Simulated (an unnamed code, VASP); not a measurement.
## Na2Te in two plane-wave programs

One calculation is typed for both programs; each brings its own data sets and cutoff. How far apart do they land?

Method: plane waves, with VASP 6.6.1 beside it; single point at LDA, in the unnamed code.

The database entry behind the starting cell differs from later determinations by our own check (0.1 to 0.3 % short, probably kX units), so it need not match the best structure at ambient conditions.

## (1) Set-up

Symmetry: Fm-3m, No. 225, cubic system. The conventional cell has a = 7.314 Å, b = 7.314 Å, c = 7.314 Å, α = 90.00°, β = 90.00°, γ = 90.00°. Te has 8 Na at 3.17 Å nearest. Nearest to Na lie 4 Te at 3.17 Å. Farther neighbours and most contacts between anions are not listed.

Coordinates:

```xyz
3
Lattice="0.0000 3.6570 3.6570 3.6570 0.0000 3.6570 3.6570 3.6570 0.0000" Properties=species:S:1:pos:R:3 pbc="T T T"
Te    0.0000    0.0000    0.0000
Na    5.4855    5.4855    5.4855
Na    1.8285    1.8285    1.8285
```

## (2) VASP: single point, LDA

A single point gives forces, pressure and levels at one fixed geometry, so differences don't come from the geometry; what else differs is listed under the comparison.

Lines of VASP's logs that name or quote its potential files are left out.

INCAR

```
SYSTEM = Na2Te
PREC = Accurate
ENCUT = 400
EDIFF = 1E-07
NELM = 100
ISMEAR = 0
SIGMA = 0.01
LREAL = .FALSE.
ALGO = Normal
GGA = CA
NBANDS = 16
LORBIT = 11
LWAVE = .FALSE.
LCHARG = .FALSE.
KPAR = 2
```

POSCAR

```
Na2Te
1.0
    0.0000000000      3.6570000000      3.6570000000
    3.6570000000      0.0000000000      3.6570000000
    3.6570000000      3.6570000000      0.0000000000
Te Na
1 2
Direct
    0.0000000000      0.0000000000      0.0000000000
    0.7500000000      0.7500000000      0.7500000000
    0.2500000000      0.2500000000      0.2500000000
```

KPOINTS

```
Automatic mesh
0
Gamma
5 5 5
0 0 0
```

Potentials, in the order of the species: Te and Na_pv (PBE family, release 64).

Run with:

```bash
mpirun -np 2 vasp_std
```

Numbers of over 12 decimals in the logs are rounded to 6 here.

What it wrote:

```text
[banner, memory and clock lines left out]
running    2 mpi-ranks, on    1 nodes
 distrk:  each k-point on    1 cores,    2 groups
 distr:  one band on    1 cores,    1 groups

 POSCAR found type information on POSCAR TeNa
 POSCAR found :  2 types and       3 ions
|                                                                             |
|               ----> ADVICE to this user running VASP <----                  |
|                                                                             |
|     You enforced a specific xc type in the INCAR file but a different       |
|     [... a line on the potential file left out ...]
|     I HOPE YOU KNOW WHAT YOU ARE DOING!                                     |
|                                                                             |

 LDA part: xc-table for (Slater(with rela. corr.)+CA(PZ))
 , standard interpolation
 POSCAR, INCAR and KPOINTS ok, starting setup
 FFT: planning ... GRIDC
 FFT: planning ... GRID_SOFT
 FFT: planning ... GRID
 WAVECAR not read
 entering main loop
       N       E                     dE             d eps       ncg     rms          rms(c)
DAV:   1     0.121874152470E+03    0.12187E+03   -0.85830E+03   336   0.979E+02
DAV:   2    -0.299711328301E+01   -0.12487E+03   -0.12281E+03   360   0.285E+02
DAV:   3    -0.977725208779E+01   -0.67801E+01   -0.67681E+01   384   0.750E+01
DAV:   4    -0.988703734344E+01   -0.10979E+00   -0.10977E+00   392   0.100E+01
DAV:   5    -0.989059959381E+01   -0.35623E-02   -0.35622E-02   416   0.159E+00    0.231E+00
DAV:   6    -0.955064033202E+01    0.33996E+00   -0.52139E-01   408   0.472E+00    0.139E+00
DAV:   7    -0.949336645398E+01    0.57274E-01   -0.22100E-01   368   0.235E+00    0.757E-01
DAV:   8    -0.949355007806E+01   -0.18362E-03   -0.10579E-02   336   0.103E+00    0.114E-01
DAV:   9    -0.949336416012E+01    0.18592E-03   -0.86087E-04   368   0.283E-01    0.623E-02
DAV:  10    -0.949348281584E+01   -0.11866E-03   -0.17144E-04   336   0.107E-01    0.334E-02
DAV:  11    -0.949348462160E+01   -0.18058E-05   -0.11004E-05   392   0.388E-02    0.127E-02
DAV:  12    -0.949348558514E+01   -0.96354E-06   -0.24020E-06   336   0.185E-02    0.465E-03
DAV:  13    -0.949348554208E+01    0.43061E-07   -0.14171E-07   312   0.237E-03
   1 F= -.94934855E+01 E0= -.94934855E+01  d E =-.198997E-42
```

From OUTCAR (step 2):

```text
ion  position               nearest neighbor table
   1  0.000  0.000  0.000-   2 3.17   2 3.17   2 3.17   2 3.17   3 3.17   3 3.17   3 3.17   3 3.17

  LATTYP: Found a face centered cubic cell.
 ALAT       =     7.3140000000

 Subroutine GETGRP returns: Found 48 space group operations
 (whereof 48 operations were pure point group operations)

The static configuration has the point symmetry O_h .

 Found     10 irreducible k-points:

   k-points           NKPTS =     10   k-points in BZ     NKDIM =     10   number of bands    NBANDS=     16

   dimension x,y,z NGX =    36 NGY =   36 NGZ =   36
   dimension x,y,z NGXF=    72 NGYF=   72 NGZF=   72

   ENCUT  =  400.0 eV  29.40 Ry    5.42 a.u.   8.43  8.43  8.43*2*pi/ulx,y,z

   NELECT =      20.0000    total number of electrons

 k-points in reciprocal lattice and weights: Automatic mesh
   0.00000000  0.00000000  0.00000000       0.008
   0.20000000  0.00000000  0.00000000       0.064
   0.40000000  0.00000000  0.00000000       0.064
   0.20000000  0.20000000  0.00000000       0.048
   0.40000000  0.20000000  0.00000000       0.192
  -0.40000000  0.20000000  0.00000000       0.192
  -0.20000000  0.20000000  0.00000000       0.096
   0.40000000  0.40000000  0.00000000       0.048
  -0.40000000  0.40000000  0.00000000       0.096
  -0.40000000  0.40000000  0.20000000       0.192

 average (electrostatic) potential at core
       1 -91.4300       2 -47.6812       3 -47.6812

 E-fermi :   0.5506

 k-point     1 :       0.0000    0.0000    0.0000
  band No.  band energies     occupation
    ...
      6     -22.4442      2.00000
      7      -8.7521      2.00000
      8       0.4561      2.00000
      9       0.4561      2.00000
     10       0.4561      2.00000
     11       2.3049      0.00000
     12       6.0439      0.00000
     13       6.0439      0.00000
     14       6.0439      0.00000
     15       7.9405      0.00000
    ...

 k-point     2 :       0.2000    0.0000    0.0000
  band No.  band energies     occupation
    ...
      6     -22.4460      2.00000
      7      -8.6775      2.00000
      8      -0.4236      2.00000
      9       0.3833      2.00000
     10       0.3833      2.00000
     11       3.2516      0.00000
     12       5.8105      0.00000
     13       6.2151      0.00000
     14       6.2151      0.00000
     15       7.3912      0.00000
    ...

 k-point     3 :       0.4000    0.0000    0.0000
  band No.  band energies     occupation
    ...
      6     -22.4511      2.00000
      7      -8.5497      2.00000
      8      -1.2624      2.00000
      9       0.2756      2.00000
     10       0.2756      2.00000
     11       3.7253      0.00000
     12       5.8794      0.00000
     13       5.8794      0.00000
     14       6.2278      0.00000
     15       8.3976      0.00000
    ...

  Total       -1.0074773     -1.0074773     -1.0074773      0.0000000      0.0000000     -0.0000000
  in kB      -16.5021668    -16.5021668    -16.5021668      0.0000000      0.0000000     -0.0000000
  external PRESSURE =     -16.5021668 kB  Pullay stress =       0.0000000 kB

  energy-cutoff  :      400.00
  volume of cell :       97.81
      direct lattice vectors                 reciprocal lattice vectors
     0.000000000  3.657000000  3.657000000    -0.136724091  0.136724091  0.136724091
     3.657000000  0.000000000  3.657000000     0.136724091 -0.136724091  0.136724091
     3.657000000  3.657000000  0.000000000     0.136724091  0.136724091 -0.136724091

 POSITION                                       TOTAL-FORCE (eV/Angst)
 -----------------------------------------------------------------------------------
      0.00000      0.00000      0.00000        -0.000000      0.000000     -0.000000
      5.48550      5.48550      5.48550        -0.000000     -0.000000      0.000000
      1.82850      1.82850      1.82850         0.000000      0.000000      0.000000
 -----------------------------------------------------------------------------------
    total drift:                                0.000000      0.000000      0.000000

  FREE ENERGIE OF THE ION-ELECTRON SYSTEM (eV)
  ---------------------------------------------------
  free  energy   TOTEN  =        -9.4934855421 eV

  energy  without entropy=       -9.4934855421  energy(sigma->0) =       -9.49348554

 total charge
# of ion       s       p       d       tot
------------------------------------------
    1        1.345   2.105   0.002   3.452
    2        0.064   5.981   0.000   6.045
    3        0.064   5.981   0.000   6.045
--------------------------------------------------
tot          1.473  14.067   0.002  15.542

[... 3 further parts left out ...]
```

The run ends at a pressure of -1.65 GPa.

## (3) the unnamed code: single point, LDA

The unnamed code runs on its default PAW (the set named soft_2) files.

The same cell, functional (in two slightly different forms), mesh and smearing now go to the unnamed code, which takes its cutoff from its data sets.

input.yaml

```yaml
crystal:
  lattice:
    - [0.0, 3.657, 3.657]
    - [3.657, 0.0, 3.657]
    - [3.657, 3.657, 0.0]
  atoms:
    - { symbol: Te, position: [0.0, 0.0, 0.0] }
    - { symbol: Na, position: [0.75, 0.75, 0.75] }
    - { symbol: Na, position: [0.25, 0.25, 0.25] }
hamiltonian:
  xc: lda
  pseudopotentials: { kind: paw }
kpoints:
  mp_grid: { grid: [5, 5, 5] }
scf:
  occupations: { method: gaussian, width: 0.01 }
  n_extra_bands: 4
output:
  forces: true
  stress: true
  eigenvalues: true
```

Run with:

```bash
dft run input.yaml --threads 2 --pin off --max-ram 4608MiB --backend cpu --events-out ev --progress --plain --runs-dir out
```

What it wrote:

```text
scf.n_extra_bands = 4 over 17 filled bands (N_el = 34.0): the run solves 21 bands
Engine: dft, aarch64-unknown-linux-gnu
Pseudopotentials: kind: paw
Pseudopotential: Te, paw, valence charge 16, recommended cutoff 420 eV (normal), Te.paw
Pseudopotential: Na, paw, valence charge 9, recommended cutoff 420 eV (normal), Na.paw
Functional definition: SPW92
  exchange = slater_x
  correlation = pw_c
Crystal: 3 atoms, lattice volume = 97.815 Å³
Basis set: ecut = 420 eV, 1917 PW (Γ)
Bands: 21, of which v1, the nominal top of the filled ones, is band 17 counted from 1 (16 counted from 0)
Symmetry: 48 space group operations
Space group: Fm-3m (ITA 225), of the structure as read, at distance tolerance 4.6e-5 Å
k-points: 10 of 125
Non-local potential: Te, projectors of the file, l = 0: 2, l = 1: 2, l = 2: 2, l = 3: 2
Non-local potential: Na, projectors of the file, l = 0: 3, l = 1: 2, l = 2: 1
PAW form: soft (Blöchl's): semilocal exchange-correlation on the pseudo side does not see the compensation charge
PAW frozen core: Te, regenerated for the run's functional, and the local potential with it (the file was generated under x = pbe(κ = 0.804, μ = 0.219515), c = pbe(β = 0.066725))
PAW frozen core: Na, regenerated for the run's functional, and the local potential with it (the file was generated under x = pbe(κ = 0.804, μ = 0.219515), c = pbe(β = 0.066725))
PAW one-centre angular grid: Te, 590 points (default); XC on 64 Gauss nodes
PAW one-centre angular grid: Na, 110 points (default); XC on 64 Gauss nodes
Initial density: superposition of atomic densities (neutral atoms: chi_scale 0, normalization atom), corrected by the library's trained network
Initial wavefunctions: pseudopotential atomic-orbital guess
Functional: x = slater, c = lda
SCF iter   1: F=—  HF=-9763.164274 eV  |F-HF|=—  |Δ(HF+E_count)|=         —  Δρ=5.54e-3  dr2=1.38e-2  ethr=1.77e-3  ⟨swp⟩=6.3  Hψ=1006  notcnv=0
preconditioner: auto → none  [insulator: Δε(μ)=1.822 eV  Ē_g=7.982 eV  σ=0.010 eV  W_gap=1.00  n_scr=14 (ndim 8)  ℏωp=10.6 eV  f_vac=0.164  D(μ)=0.00/eV (n_scr^D=0)  ε∞_Penn≈2.8]
SCF iter   2: F=—  HF=-9763.154377 eV  |F-HF|=—  |Δ(HF+E_count)|=   9.90e-3  Δρ=1.58e-3  dr2=1.22e-3  ethr=4.07e-5  ⟨swp⟩=2.0  Hψ=500  notcnv=0
SCF iter   3: F=—  HF=-9763.154145 eV  |F-HF|=—  |Δ(HF+E_count)|=   2.32e-4  Δρ=4.39e-4  dr2=1.13e-4  ethr=3.60e-6  ⟨swp⟩=2.0  Hψ=356  notcnv=0
SCF iter   4: F=—  HF=-9763.154142 eV  |F-HF|=—  |Δ(HF+E_count)|=   2.85e-6  Δρ=6.88e-5  dr2=1.18e-5  ethr=3.31e-7  ⟨swp⟩=2.0  Hψ=250  notcnv=0
SCF iter   5: F=—  HF=-9763.154139 eV  |F-HF|=—  |Δ(HF+E_count)|=   3.40e-6  Δρ=7.02e-6  dr2=3.40e-8  ethr=3.48e-8  ⟨swp⟩=2.0  Hψ=360  notcnv=0
SCF iter   6: F=-9763.154139 eV  HF=-9763.154139 eV  |F-HF|=5.75e-10  |Δ(HF+E_count)|=   6.29e-9  Δρ=1.79e-6  dr2=1.38e-9  ethr=1.00e-10  ⟨swp⟩=2.4  Hψ=740  notcnv=0
SCF 1 converged in 6 iterations: F = -9763.154139 eV  dr2 = 1.38e-9
  greatest PAW one-centre occupation: 0.999 electrons in one spin orbital (limit 2), on the Na atom at site 2 (counted from 0), in its partial waves of l = 0
SCF converged after 6 iterations
Free energy (F): -9763.154139 eV
Harris-Foulkes:  -9763.154139 eV  (|F-HF|=5.75e-10)
Internal energy: -9763.154139 eV  (E = F + TS)
E sigma→0 (E₀):  -9763.154139 eV
Fermi energy:    3.403788 eV
--- Per-component energies (eV) ---
  E_band       = -761.872192
  E_kinetic    = 423.375563
  E_local      = -4356.952827  (includes V_loc(G=0)·N_el)
  E_nonlocal   = -70.987291
  E_hartree    = 1955.750516
  E_xc         = -200.147617
  E_vxc        = -204.197816  (∫ρ·V_xc dr)
  E_paw        = -5000.112920  (= ΣΔE_a)
  E_vpaw       = -464.611255  (= ΣTr[D̂ρ^β])
  E_aug_tail   = -0.000176  (compensation charges beyond the density's cutoff)
  E_ewald      = -2515.039828
  E_core_change = 0.960441  (= ΣΔE_core)
  E_smearing   = -0.000000  (= −TS)
  E_closure    = -0.000000  (closes the sum)
  Σ components = -9763.154139   (vs F -9763.154139, Δ=0.00e0)
--- Forces (eV/Å), atoms counted from 1 ---
  atom   1  Te    -0.00000000     0.00000000     0.00000000
  atom   2  Na     0.00000000     0.00000000     0.00000000
  atom   3  Na     0.00000000     0.00000000    -0.00000000
  max |Σ_I F_I| component: 1.16e-17 eV/Å
--- Stress (GPa, compression-positive) ---
       -1.601686      -0.000000      -0.000000
       -0.000000      -1.601686      -0.000000
       -0.000000       0.000000      -1.601686
  P = ⅓ Tr σ = -1.6017 GPa (-16.017 kbar)
--- Band table (eV; the first three rows and the last of 10) ---
  k-point 0: bands = [... 13 lower, -6.7733, 2.4868, 2.4868, 2.4868, 4.3207, 8.0972, 8.0972, 8.0972]
  k-point 1: bands = [... 13 lower, -6.7011, 1.6114, 2.4145, 2.4145, 5.2691, 7.8531, 8.2676, 8.2676]
  k-point 2: bands = [... 13 lower, -6.5776, 0.7790, 2.3076, 2.3076, 5.7536, 7.9305, 7.9305, 8.2548]
  k-point 9: bands = [... 13 lower, -6.5028, 1.0569, 1.4934, 1.9233, 6.4816, 7.5774, 7.5890, 9.1838]
```

It took 1.6 s on 2 threads of Arm Neoverse N1, shared host; peak memory 0.29 GiB.

The run ends at a pressure of -1.60 GPa.

## (4) Differences

Known differences besides the PAW data sets themselves: the two LDA forms differ slightly; the data sets hold 34 valence electrons in the unnamed code (default PAW (the set named soft_2) files) and 20 in VASP; the cutoff is 420 eV in the unnamed code and 400 eV in VASP; the unnamed code makes its cores anew for this functional, VASP keeps those of its PBE data sets. Total energies have different zeros and are not compared.

Both answers:

```csv
quantity,unnamed code,VASP,difference
pressure (GPa),-1.60,-1.65,+0.05
gap on the k mesh (eV),1.834,1.849,-0.015
```

The unnamed code's pressure holds a Pulay correction of 0.01 GPa; VASP's holds none.

## (5) Outcome

* difference in gap on the k mesh (single point, LDA): -0.015 eV

What this shows: The difference in gap on the k mesh is -0.015 eV (single point, LDA), within the 0.08 eV picked in this series as the mark of a large difference. Differences of this kind measure data sets and numerical settings, not the functional's error against experiment.

[Lines on the potential files, build, host, timing and source positions are cut from VASP's logs without a mark.]

[Logs are printed without paths, hosts, clocks, repeated set-up lines and the standing remarks that a program may print on its own settings, such as how far it seeks lower states.]

[Hosts, paths, dates, database ids (printed as entryN), source tags and the programs' standing remarks are cut or masked in the printed files.]
